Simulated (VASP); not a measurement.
## Li2O: Li into a neighbouring Li vacancy

How hard is this move in Li2O: Li into a neighbouring Li vacancy? Both ends are relaxed first, then a band of images between them. The start is a computed cell from the Materials Project.

Main program and level: VASP 6.6.1; PBEsol; plane waves and PAW (O, Li).

### Step 1. The host crystal

The structure is cubic, space group Fm-3m (No. 225). Conventional cell: a = 4.654 Å, b = 4.654 Å, c = 4.654 Å, α = 90.00°, β = 90.00°, γ = 90.00°. O has 8 Li at 2.02 Å nearest. Nearest to Li lie 4 O at 2.02 Å. Farther neighbours and most contacts between anions are not listed.

Coordinates:

```
O Li
1.0
     0.00000    2.32685    2.32685
     2.32685    0.00000    2.32685
     2.32685    2.32685    0.00000
O Li
1 2
Cartesian
  0.0000 0.0000 0.0000
  1.1634 1.1634 1.1634
  3.4903 3.4903 3.4903
```

### Step 2. Relax the host

The later steps need the crystal at this functional's own lattice; a raised cutoff keeps the stress reliable while the cell changes.

The input, INCAR:

```
SYSTEM = Li2O
PREC = Accurate
ENCUT = 520
EDIFF = 1E-06
NELM = 120
ISMEAR = 0
SIGMA = 0.1
LREAL = .FALSE.
ALGO = Normal
GGA = PS
NBANDS = 10
LORBIT = 11
LWAVE = .FALSE.
LCHARG = .FALSE.
KPAR = 6
IBRION = 2
NSW = 40
ISIF = 3
EDIFFG = -0.02
POTIM = 0.4
```

The input, POSCAR:

```
Li2O
1.0
    0.0000000000      2.3268543819      2.3268543819
    2.3268543819      0.0000000000      2.3268543819
    2.3268543819      2.3268543819      0.0000000000
O Li
1 2
Direct
    0.0000000000      0.0000000000      0.0000000000
    0.2500000000      0.2500000000      0.2500000000
    0.7500000000      0.7500000000      0.7500000000
```

The input, KPOINTS:

```
Automatic mesh
0
Gamma
7 7 7
0 0 0
```

Potentials, in the order of the species: O and Li (PBE family, release 64).

On the command line:

```sh
$ mpirun -np 6 vasp_std
```

Log:

```text
[banner, memory and clock lines left out]
running    6 mpi-ranks, on    1 nodes
 distrk:  each k-point on    1 cores,    6 groups
 distr:  one band on    1 cores,    1 groups

 POSCAR found type information on POSCAR O Li
 POSCAR found :  2 types and       3 ions
|                                                                             |
|           W    W    AA    RRRRR   N    N  II  N    N   GGGG   !!!           |
|           W    W   A  A   R    R  NN   N  II  NN   N  G    G  !!!           |
|           W    W  A    A  R    R  N N  N  II  N N  N  G       !!!           |
|           W WW W  AAAAAA  RRRRR   N  N N  II  N  N N  G  GGG   !            |
|           WW  WW  A    A  R   R   N   NN  II  N   NN  G    G                |
|           W    W  A    A  R    R  N    N  II  N    N   GGGG   !!!           |
|                                                                             |
|     For optimal performance we recommend to set                             |
|       NCORE = 2 up to number-of-cores-per-socket                            |
|     NCORE specifies how many cores store one orbital (NPAR=cpu/NCORE).      |
|     This setting can greatly improve the performance of VASP for DFT.       |
|     The default, NCORE=1 might be grossly inefficient on modern             |
|     multi-core architectures or massively parallel machines. Do your        |
|     Unfortunately you need to use the default for GW and RPA                |
|     calculations (for HF NCORE is supported but not extensively tested      |
|     yet).                                                                   |
|                                                                             |

|                                                                             |
|               ----> ADVICE to this user running VASP <----                  |
|                                                                             |
|     You enforced a specific xc type in the INCAR file but a different       |
|     [... a line on the potential file left out ...]
|     I HOPE YOU KNOW WHAT YOU ARE DOING!                                     |
|                                                                             |

 LDA part: xc-table for (Slater+PW92), standard interpolation
 POSCAR, INCAR and KPOINTS ok, starting setup
 FFT: planning ... GRIDC
 FFT: planning ... GRID_SOFT
 FFT: planning ... GRID
 WAVECAR not read
 entering main loop
       N       E                     dE             d eps       ncg     rms          rms(c)
DAV:   1     0.849052912799E+01    0.84905E+01   -0.35334E+03   400   0.671E+02
DAV:   2    -0.155668935429E+02   -0.24057E+02   -0.22599E+02   508   0.118E+02
DAV:   3    -0.162422354581E+02   -0.67534E+00   -0.67427E+00   460   0.183E+01
DAV:   4    -0.162434152930E+02   -0.11798E-02   -0.11798E-02   426   0.929E-01
DAV:   5    -0.162434179666E+02   -0.26735E-05   -0.26736E-05   444   0.452E-02    0.675E+00
DAV:   6    -0.147862671035E+02    0.14572E+01   -0.10874E+01   408   0.174E+01    0.288E+00
DAV:   7    -0.147245440138E+02    0.61723E-01   -0.22723E-01   408   0.334E+00    0.138E+00
DAV:   8    -0.147061840448E+02    0.18360E-01   -0.40926E-02   400   0.229E+00    0.269E-01
DAV:   9    -0.147058491355E+02    0.33491E-03   -0.20301E-04   440   0.124E-01    0.196E-01
DAV:  10    -0.147057457809E+02    0.10335E-03   -0.50190E-04   414   0.206E-01    0.179E-02
DAV:  11    -0.147057411579E+02    0.46230E-05   -0.12205E-05   440   0.180E-02    0.978E-03
DAV:  12    -0.147057408633E+02    0.29454E-06   -0.60363E-06   406   0.154E-02
   1 F= -.14705741E+02 E0= -.14705741E+02  d E =-.147057E+02
 curvature:   0.00 expect dE= 0.000E+00 dE for cont linesearch  0.000E+00
 trial: gam= 0.00000 g(F)=  0.148E-46 g(S)=  0.818E-02 ort = 0.000E+00 (trialstep = 0.100E+01)
 search vector abs. value=  0.818E-02
 bond charge predicted
       N       E                     dE             d eps       ncg     rms          rms(c)
DAV:   1    -0.147342920135E+02   -0.28551E-01   -0.40541E-01   418   0.509E+00    0.113E+00
DAV:   2    -0.147130339217E+02    0.21258E-01   -0.19982E-01   412   0.249E+00    0.175E-01
DAV:   3    -0.147121691303E+02    0.86479E-03   -0.60683E-03   404   0.559E-01    0.622E-02
DAV:   4    -0.147120825538E+02    0.86577E-04   -0.17032E-04   408   0.106E-01    0.230E-02
DAV:   5    -0.147120767956E+02    0.57582E-05   -0.27072E-05   410   0.308E-02    0.342E-03
DAV:   6    -0.147120775835E+02   -0.78788E-06   -0.15350E-07   204   0.386E-03
   2 F= -.14712078E+02 E0= -.14712078E+02  d E =-.633672E-02
 trial-energy change:   -0.006337  1 .order   -0.006301   -0.008177   -0.004426
 step:   2.0566(harm=  2.1798)  dis= 0.00000  next Energy=   -14.714458 (dE=-0.872E-02)
 bond charge predicted
       N       E                     dE             d eps       ncg     rms          rms(c)
DAV:   1    -0.147394055134E+02   -0.27329E-01   -0.45497E-01   418   0.541E+00    0.120E+00
DAV:   2    -0.147155434034E+02    0.23862E-01   -0.21947E-01   410   0.263E+00    0.178E-01
DAV:   3    -0.147146524766E+02    0.89093E-03   -0.62662E-03   404   0.579E-01    0.659E-02
DAV:   4    -0.147145553968E+02    0.97080E-04   -0.18593E-04   408   0.111E-01    0.240E-02
DAV:   5    -0.147145492193E+02    0.61776E-05   -0.29702E-05   406   0.323E-02    0.360E-03
DAV:   6    -0.147145500590E+02   -0.83968E-06   -0.16578E-07   206   0.403E-03
   3 F= -.14714550E+02 E0= -.14714550E+02  d E =-.880920E-02
 curvature:  -1.08 expect dE=-0.741E-05 dE for cont linesearch -0.741E-05
 trial: gam=-0.02816 g(F)=  0.128E-46 g(S)=  0.688E-05 ort = 0.237E-03 (trialstep = 0.121E+01)
 search vector abs. value=  0.588E-08
 reached required accuracy - stopping structural energy minimisation
```

Wall time 9 s (6 MPI ranks of AMD EPYC 7571, shared host); peak memory 0.64 GiB; 43 s of CPU time.

Lines that name or quote the potential files are left out of all logs, and their timing lines are given in words.

From OUTCAR (step 2):

```text
ion  position               nearest neighbor table
   1  0.000  0.000  0.000-   3 2.02   3 2.02   3 2.02   2 2.02   3 2.02   2 2.02   2 2.02   2 2.02

  LATTYP: Found a face centered cubic cell.
 ALAT       =     4.6537087638

 Subroutine GETGRP returns: Found 48 space group operations
 (whereof 48 operations were pure point group operations)

The static configuration has the point symmetry O_h .

 Found     20 irreducible k-points:

   k-points           NKPTS =     20   k-points in BZ     NKDIM =     20   number of bands    NBANDS=     10

   dimension x,y,z NGX =    24 NGY =   24 NGZ =   24
   dimension x,y,z NGXF=    48 NGYF=   48 NGZF=   48

   ENCUT  =  520.0 eV  38.22 Ry    6.18 a.u.   6.12  6.12  6.12*2*pi/ulx,y,z

   NELECT =       8.0000    total number of electrons

 k-points in reciprocal lattice and weights: Automatic mesh
   0.00000000  0.00000000  0.00000000       0.003
   0.14285714  0.00000000  0.00000000       0.023
   0.28571429  0.00000000  0.00000000       0.023
   0.42857143  0.00000000  0.00000000       0.023
   0.14285714  0.14285714  0.00000000       0.017
   0.28571429  0.14285714  0.00000000       0.070
   0.42857143  0.14285714  0.00000000       0.070
  -0.42857143  0.14285714  0.00000000       0.070
  -0.28571429  0.14285714  0.00000000       0.070
[...]
-0.42857143  0.42857143  0.14285714       0.070
  -0.28571429  0.42857143  0.14285714       0.070

 average (electrostatic) potential at core
       1 -71.2973       2 -25.7681       3 -25.7681

 E-fermi :   1.4226

 k-point     1 :       0.0000    0.0000    0.0000
  band No.  band energies     occupation
      1     -14.5038      2.00000
      2       0.9128      2.00000
      3       0.9128      2.00000
      4       0.9128      2.00000
      5       6.2001      0.00000
      6      12.8510      0.00000
      7      12.8510      0.00000
      8      12.8510      0.00000
      9      19.9822      0.00000
    ...

 k-point     2 :       0.1429    0.0000    0.0000
  band No.  band energies     occupation
      1     -14.4577      2.00000
      2       0.2513      2.00000
      3       0.8189      2.00000
      4       0.8189      2.00000
      5       6.7337      0.00000
      6      12.8769      0.00000
      7      13.1224      0.00000
      8      13.1224      0.00000
      9      18.3929      0.00000
    ...

 k-point     3 :       0.2857    0.0000    0.0000
  band No.  band energies     occupation
      1     -14.3467      2.00000
      2      -0.9721      2.00000
      3       0.6233      2.00000
      4       0.6233      2.00000
      5       7.9663      0.00000
      6      12.5079      0.00000
      7      13.3048      0.00000
      8      13.3048      0.00000
      9      17.8073      0.00000
    ...

  Total       -0.0133471     -0.0133471     -0.0133471      0.0000000      0.0000000     -0.0000000
  in kB       -0.8804897     -0.8804897     -0.8804897      0.0000000      0.0000000     -0.0000000
  external PRESSURE =      -0.8804897 kB  Pullay stress =       0.0000000 kB

  energy-cutoff  :      520.00
  volume of cell :       24.29
      direct lattice vectors                 reciprocal lattice vectors
     0.000000000  2.298517038  2.298517038    -0.217531561  0.217531561  0.217531561
     2.298517038  0.000000000  2.298517038     0.217531561 -0.217531561  0.217531561
     2.298517038  2.298517038 -0.000000000     0.217531561  0.217531561 -0.217531561

 POSITION                                       TOTAL-FORCE (eV/Angst)
 -----------------------------------------------------------------------------------
      0.00000      0.00000      0.00000         0.000000     -0.000000      0.000000
      1.14926      1.14926      1.14926        -0.000000     -0.000000      0.000000
      3.44778      3.44778      3.44778        -0.000000      0.000000     -0.000000
 -----------------------------------------------------------------------------------
    total drift:                               -0.000000     -0.000000      0.000000

  FREE ENERGIE OF THE ION-ELECTRON SYSTEM (eV)
  ---------------------------------------------------
  free  energy   TOTEN  =       -14.7145500590 eV

  energy  without entropy=      -14.7145500590  energy(sigma->0) =      -14.71455006

 reached required accuracy - stopping structural energy minimisation

 total charge
# of ion       s       p       d       tot
------------------------------------------
    1        1.530   3.488   0.000   5.018
    2        0.134   0.280   0.000   0.414
    3        0.134   0.280   0.000   0.414
--------------------------------------------------
tot          1.797   4.048   0.000   5.845

[... 3 further parts left out ...]
```

The gap is read on the k-mesh alone, so it is an upper bound where the band edges lie off the mesh. The PAW data sets were made with PBE, which is usual practice but a small mismatch for other functionals. The run keeps the 48 symmetry operations of its start, so it cannot find a distortion of lower symmetry.

The steps of the relaxation:

| step | energy less that of the first step (eV) | largest force (eV/Å) | pressure (GPa) | volume (Å³) |
| --- | --- | --- | --- | --- |
| 1 | 0.0000 | 0.0000 | -2.93 | 25.20 |
| 2 | -0.0063 | 0.0000 | -1.61 | 24.75 |
| 3 | -0.0088 | 0.0000 | -0.09 | 24.29 |

| conventional cell, symmetrised | before | after | change |
| --- | --- | --- | --- |
| a (Å) | 4.654 | 4.597 | -1.2 % |
| b (Å) | 4.654 | 4.597 | -1.2 % |
| c (Å) | 4.654 | 4.597 | -1.2 % |
| volume (Å³/atom) | 8.40 | 8.10 | -3.6 % |

The relaxed structure:

```xyz
3
Lattice="0.0000 2.2985 2.2985 2.2985 0.0000 2.2985 2.2985 2.2985 0.0000" Properties=species:S:1:pos:R:3 pbc="T T T"
O     0.0000    0.0000    0.0000
Li    1.1493    1.1493    1.1493
Li    3.4478    3.4478    3.4478
```

Numbers from this step:

```yaml
electronic_cycles: 24
electrons: 8
free_energy_toten: -14.71 eV
fermi_energy: 1.423 eV
labelled_metallic_from_the_levels_on_this_mesh: no
gap_on_the_k_mesh: 5.037 eV
least_direct_gap_on_the_k_mesh: 5.287 eV
```

The run ended after 3 ionic steps, 0.009 eV below its first step, once forces and stress met EDIFFG = -0.02.

(Part 1 of 5 ends here.)

[Lines on the potential files, build, host, timing and source positions are cut from VASP's logs without a mark.]

[Logs are printed without paths, hosts, clocks, repeated set-up lines and the standing remarks that a program may print on its own settings, such as how far it seeks lower states.]

[Hosts, paths, dates, database ids (printed as entryN), source tags and the programs' standing remarks are cut or masked in the printed files.]

[Runs that stopped without an error message from VASP are left out.]
